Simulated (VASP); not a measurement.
# ThS (Fm-3m) in VASP: settings compared

The runs below take ThS through single point, with r2SCAN, PBE.

All numbers are computed with VASP 6.6.1; they aren't measurements. Logs are shortened: lines on timing, memory, paths and dates and some standing lists are left out, and cuts for length are marked.

**1. The crystal as given**

Symmetry: Fm-3m, No. 225, cubic system. The conventional cell has a = 5.682 Å, b = 5.682 Å, c = 5.682 Å, α = 90.00°, β = 90.00°, γ = 90.00°. Th (site symmetry m-3m) is surrounded by 6 S at 2.84 Å. S (site symmetry m-3m) is surrounded by 6 Th at 2.84 Å.

**2. Single point, r2SCAN (functional r2scan, volume scaled by 0.96)**

Input file POSCAR:

```
ThS
1.0
    0.0000000000      2.8026034013      2.8026034013
    2.8026034013      0.0000000000      2.8026034013
    2.8026034013      2.8026034013      0.0000000000
Th S
1 1
Direct
    0.0000000000      0.0000000000      0.0000000000
    0.5000000000      0.5000000000      0.5000000000
```

Input file INCAR.step1:

```
SYSTEM = ThS
PREC = Accurate
ENCUT = 520
ISMEAR = -1
SIGMA = 0.03
LREAL = .False.
LASPH = .True.
NELM = 100
NBANDS = 16
GGA = PE
ALGO = Normal
EDIFF = 1E-4
LWAVE = .True.
LCHARG = .False.
```

Input file INCAR.step2:

```
SYSTEM = ThS
PREC = Accurate
ENCUT = 520
EDIFF = 1E-6
ISMEAR = -1
SIGMA = 0.03
LREAL = .False.
LASPH = .True.
NELM = 100
ALGO = Normal
ISIF = 2
LWAVE = .False.
LCHARG = .False.
METAGGA = R2SCAN
LMIXTAU = .True.
NBANDS = 16
ISTART = 1
```

Input file KPOINTS:

```
Automatic mesh
0
Gamma
  7 7 7
  0 0 0
```

Potentials or basis: VASP PAW PBE potentials, release 64 (Th, S).

Launch:

```sh
$ cat potpaw_PBE.64/Th/POTCAR potpaw_PBE.64/S/POTCAR > POTCAR
$ cp INCAR.step1 INCAR
$ mpirun -np 1 vasp_std > vasp.out
$ cp INCAR.step2 INCAR
$ mpirun -np 1 vasp_std > vasp.out
```

OUTCAR:

```text
SYSTEM = ThS
   PREC = Accurate
   ENCUT = 520
   EDIFF = 1E-6
   ISMEAR = -1
   LREAL = .False.
   LASPH = .True.
   NELM = 100
   ISIF = 2
   METAGGA = R2SCAN
   ISTART = 1

 ion  position               nearest neighbor table
   1  0.000  0.000  0.000-   2 2.80   2 2.80   2 2.80   2 2.80   2 2.80   2 2.80
   2  0.500  0.500  0.500-   1 2.80   1 2.80   1 2.80   1 2.80   1 2.80   1 2.80

  LATTYP: Found a face centered cubic cell.
 ALAT       =     5.6052068026

  Lattice vectors:

 A1 = (   0.0000000000,   2.8026034013,   2.8026034013)
 A2 = (   2.8026034013,   0.0000000000,   2.8026034013)
 A3 = (   2.8026034013,   2.8026034013,   0.0000000000)

Analysis of symmetry for initial positions (statically):
=====================================================================
 Subroutine PRICEL returns:
 Original cell was already a primitive cell.

 Routine SETGRP: Setting up the symmetry group for a
 face centered cubic supercell.

 Subroutine GETGRP returns: Found 48 space group operations
 (whereof 48 operations were pure point group operations)
 out of a pool of 48 trial point group operations.

The static configuration has the point symmetry O_h .

Analysis of symmetry for dynamics (positions and initial velocities):
=====================================================================
 Subroutine PRICEL returns:
 Original cell was already a primitive cell.

 Routine SETGRP: Setting up the symmetry group for a
 face centered cubic supercell.

 Subroutine GETGRP returns: Found 48 space group operations
 (whereof 48 operations were pure point group operations)
 out of a pool of 48 trial point group operations.

The dynamic configuration has the point symmetry O_h .

 Subroutine INISYM returns: Found 48 space group operations
 (whereof 48 operations are pure point group operations),
 and found     1 'primitive' translations

----------------------------------------------------------------------------------------

                                     Primitive cell

  volume of cell :      44.0266

  direct lattice vectors                    reciprocal lattice vectors
     0.000000000  2.802603401  2.802603401    -0.178405550  0.178405550  0.178405550
     2.802603401  0.000000000  2.802603401     0.178405550 -0.178405550  0.178405550
     2.802603401  2.802603401  0.000000000     0.178405550  0.178405550 -0.178405550

[... 75 lines left out ...]
   LASPH  =      T    aspherical Exc in radial PAW
   ENCUT  =  520.0 eV  38.22 Ry    6.18 a.u.   7.37  7.37  7.37*2*pi/ulx,y,z
   NELM   =    100;   NELMIN=  2; NELMDL=  0     # of ELM steps
   EDIFF  = 0.1E-05   stopping-criterion for ELM
   LREAL  =      F    real-space projection
   EDIFFG = 0.1E-04   stopping-criterion for IOM
   NSW    =      0    number of steps for IOM
   IBRION =     -1    ionic relax: 0-MD 1-quasi-New 2-CG
   NFREE  =      0    steps in history (QN), initial steepest desc. (CG)
   ISIF   =      2    stress and relaxation
   ISYM   =      2    0-nonsym 1-usesym 2-fastsym
   POTIM  = 0.5000    time-step for ionic-motion
   TEBEG  =    0.0;   TEEND  =   0.0 temperature during run
   PSTRESS=    0.0 pullay stress
   NELECT =      18.0000    total number of electrons
   NUPDOWN=      -1.0000    fix difference up-down
   EMIN   =  10.00;   EMAX   =-10.00  energy-range for DOS
   EFERMI =   0.00;   METHOD = LEGACY
   ISMEAR =    -1;   SIGMA  =   0.03  broadening in eV -4-tet -1-fermi 0-gaus
   EFERMI_NEDOS =   21; number of points for ismear=-14 and -15
   IALGO  =     38    algorithm
   IMIX   =      4    mixing-type and parameters
     AMIX     =   0.40;   BMIX     =  1.00
     AMIX_MAG =   1.60;   BMIX_MAG =  1.00
  volume/ion in A,a.u.               =      22.01       148.55
  Fermi-wavevector in a.u.,A,eV,Ry     =   1.215050  2.296111 20.086902  1.476346
  Thomas-Fermi vector in A             =   2.350449
   LORBIT       =      0    0 simple, 1 ext, 2 COOP (PROOUT), +10 PAW based schemes
   METAGGA = R2SCAN    functional components
   LHFCALC =     F    Hartree Fock is set to
   AEXX    =    0.0000 exact exchange contribution
   IVDW    =     0    specifies the selected vdW correction
   LEPSILON=     F    determine dielectric tensor
   LRPA    =     F    only Hartree local field effects (RPA)
 non-spin polarized calculation
  energy-cutoff  :      520.00
  volume of cell :       44.03
 maximum number of plane-waves:      1243
 NGX is ok and might be reduce to    30
   NGX = 15   NGY = 15   NGZ = 15

 number of electron      17.9999999 magnetization

 Free energy of the ion-electron system (eV)
  ---------------------------------------------------
  ext. energy  EPLUGINS =         0.00000000
  ---------------------------------------------------
  free energy    TOTEN  =       -85.51054866 eV

  energy without entropy =      -85.50580736  energy(sigma->0) =      -85.50817801

 E-fermi :   9.7859     XC(G=0): -11.8999

 val. band max:        9.5404270965   @ k =  -0.1429   0.1429   0.0000
 cond. band min:       9.7974186468   @ k =  -0.2857   0.2857   0.0000
 fundamental gap:      0.2569915503
 Fermi energy:         9.7859034760

 k-point     1 :       0.0000    0.0000    0.0000
  band No.  band energies     occupation
      1     -31.4229      2.00000
      2      -8.6586      2.00000
      3      -8.6586      2.00000
      4      -8.6586      2.00000
      5      -6.2399      2.00000
      6       5.0551      2.00000
[... 357 lines left out ...]
      3      -9.5912      2.00000
      4      -9.1846      2.00000
      5      -4.9360      2.00000
      6       3.3502      2.00000
[... 8 lines left out ...]
     15      12.3657      0.00000
     16      13.3706      0.00000

------------------------ aborting loop because EDIFF is reached ----------------------------------------

  FORCE on cell =-STRESS in cart. coord.  units (eV):
  Direction    XX          YY          ZZ          XY          YZ          ZX
  --------------------------------------------------------------------------------------
  -------------------------------------------------------------------------------------
  Total        2.3239403      2.3239403      2.3239403      0.0000000      0.0000000      0.0000000
  in kB       84.5708357     84.5708357     84.5708357      0.0000000      0.0000000      0.0000000
  external PRESSURE =      84.5708357 kB  Pullay stress =       0.0000000 kB

 VOLUME and BASIS-vectors are now :
 -----------------------------------------------------------------------------
  energy-cutoff  :      520.00
  volume of cell :       44.03
      direct lattice vectors                 reciprocal lattice vectors
     0.000000000  2.802603401  2.802603401    -0.178405550  0.178405550  0.178405550
     2.802603401  0.000000000  2.802603401     0.178405550 -0.178405550  0.178405550
     2.802603401  2.802603401  0.000000000     0.178405550  0.178405550 -0.178405550

 POSITION                                       TOTAL-FORCE (eV/Angst)
 -----------------------------------------------------------------------------------
      0.00000      0.00000      0.00000        -0.000000      0.000000     -0.000000
      2.80260      2.80260      2.80260         0.000000     -0.000000      0.000000
 -----------------------------------------------------------------------------------
    total drift:                               -0.000000      0.000000      0.000000

  FREE ENERGIE OF THE ION-ELECTRON SYSTEM (eV)
  ---------------------------------------------------
  free  energy   TOTEN  =       -85.5105486613 eV

  energy  without entropy=      -85.5058073649  energy(sigma->0) =      -85.50817801
```

OUTCAR.step1:

```text
SYSTEM = ThS
   PREC = Accurate
   ENCUT = 520
   ISMEAR = -1
   LREAL = .False.
   LASPH = .True.
[... 595 lines left out ...]
      0.00000      0.00000      0.00000         0.000000      0.000000      0.000000
      2.80260      2.80260      2.80260        -0.000000     -0.000000     -0.000000
 -----------------------------------------------------------------------------------
    total drift:                               -0.000000      0.000000      0.000000

  FREE ENERGIE OF THE ION-ELECTRON SYSTEM (eV)
  ---------------------------------------------------
  free  energy   TOTEN  =       -15.2251414259 eV

  energy  without entropy=      -15.2201171266  energy(sigma->0) =      -15.22262928
```

OSZICAR.step1:

```text
N       E                     dE             d eps       ncg     rms          rms(c)
DAV:   1     0.147472139198E+03    0.14747E+03   -0.83428E+03   640   0.110E+03
DAV:   2     0.618116220649E+00   -0.14685E+03   -0.13851E+03   720   0.231E+02
DAV:   3    -0.157215446343E+02   -0.16340E+02   -0.15951E+02   960   0.837E+01
DAV:   4    -0.162840428627E+02   -0.56250E+00   -0.56189E+00  1032   0.157E+01
DAV:   5    -0.162956517009E+02   -0.11609E-01   -0.11608E-01   968   0.167E+00    0.315E+01
DAV:   6    -0.152784175891E+02    0.10172E+01   -0.29981E+00   904   0.977E+00    0.234E+01
DAV:   7    -0.152724464389E+02    0.59712E-02   -0.19565E+00  1072   0.786E+00    0.898E+00
DAV:   8    -0.152368814101E+02    0.35565E-01   -0.66357E-01   960   0.472E+00    0.119E+00
DAV:   9    -0.152249781004E+02    0.11903E-01   -0.10288E-01   928   0.189E+00    0.186E-01
DAV:  10    -0.152250740448E+02   -0.95944E-04   -0.49303E-03   864   0.531E-01    0.642E-01
DAV:  11    -0.152251414259E+02   -0.67381E-04   -0.62230E-04  1040   0.139E-01
   1 F= -.15225141E+02 E0= -.15222629E+02  d E =-.502430E-02
```

It took 37 s on 1 thread of Intel Xeon 6975P-C (Granite Rapids), shared host; peak memory 0.18 GiB.

Results:

* Free energy: -85.5105 eV
* Pressure: 8.5 GPa
* Band gap on the k mesh: none (metal or under the smearing width)

Levels at points of the mesh, in eV from the Fermi level:
```
           k point  band 6  band 7  band 8  band 9  band 10  band 11  band 12  band 13
(0.00, 0.00, 0.00)   -4.73   -4.73   -4.73   -0.69    -0.69    -0.69     0.64     0.64
```

Caveat: the PAW data sets were made with another functional, which shifts forces and pressure a little; spin-orbit coupling is left out, which moves the levels of the heavy elements.

**3. Single point, PBE, non-collinear spin, zero start, spin-orbit coupling**

Input file INCAR:

```
ALGO = Fast ; EDIFF = 1E-6
ENCUT = 520 ; GGA = PE
GGA_COMPAT = False ; ISIF = 2
ISMEAR = -1 ; LASPH = True
LCHARG = False ; LMAXMIX = 6
LNONCOLLINEAR = True ; LORBIT = 11
LORBMOM = True ; LREAL = False
LSORBIT = True ; LWAVE = False
MAGMOM = 0 0 0 0 0 0 ; NBANDS = 30
NELM = 150 ; PREC = Accurate
SIGMA = 0.03
```

Input file KPOINTS:

```
k-points
0
Gamma
  7 7 7
```

Input file POSCAR:

```
ThS
1.0
    0.0000000000      2.8410000000      2.8410000000
    2.8410000000      0.0000000000      2.8410000000
    2.8410000000      2.8410000000      0.0000000000
Th S
1 1
Direct
    0.0000000000      0.0000000000      0.0000000000
    0.5000000000      0.5000000000      0.5000000000
```

Potentials or basis: VASP PAW PBE potentials, release 64 (Th, S).

Launch:

```sh
$ cat potpaw_PBE.64/Th/POTCAR potpaw_PBE.64/S/POTCAR > POTCAR
$ mpirun -np 1 vasp_ncl > vasp.out
```

Run time: 73 s. Hardware: 1 thread of Intel Xeon 6975P-C (Granite Rapids), shared host; peak memory 0.31 GiB.

Results (log left out):

- Free energy: -16.6929 eV
- Pressure: 2.0 GPa
- Net moment: 0.00 μB per cell
- Valence electrons inside the program's atomic spheres: Th 9.49; S 3.76

Moments on the atoms (μB; x, y, z):
```
Th  0.00 0.00 0.00
S   0.00 0.00 0.00
```
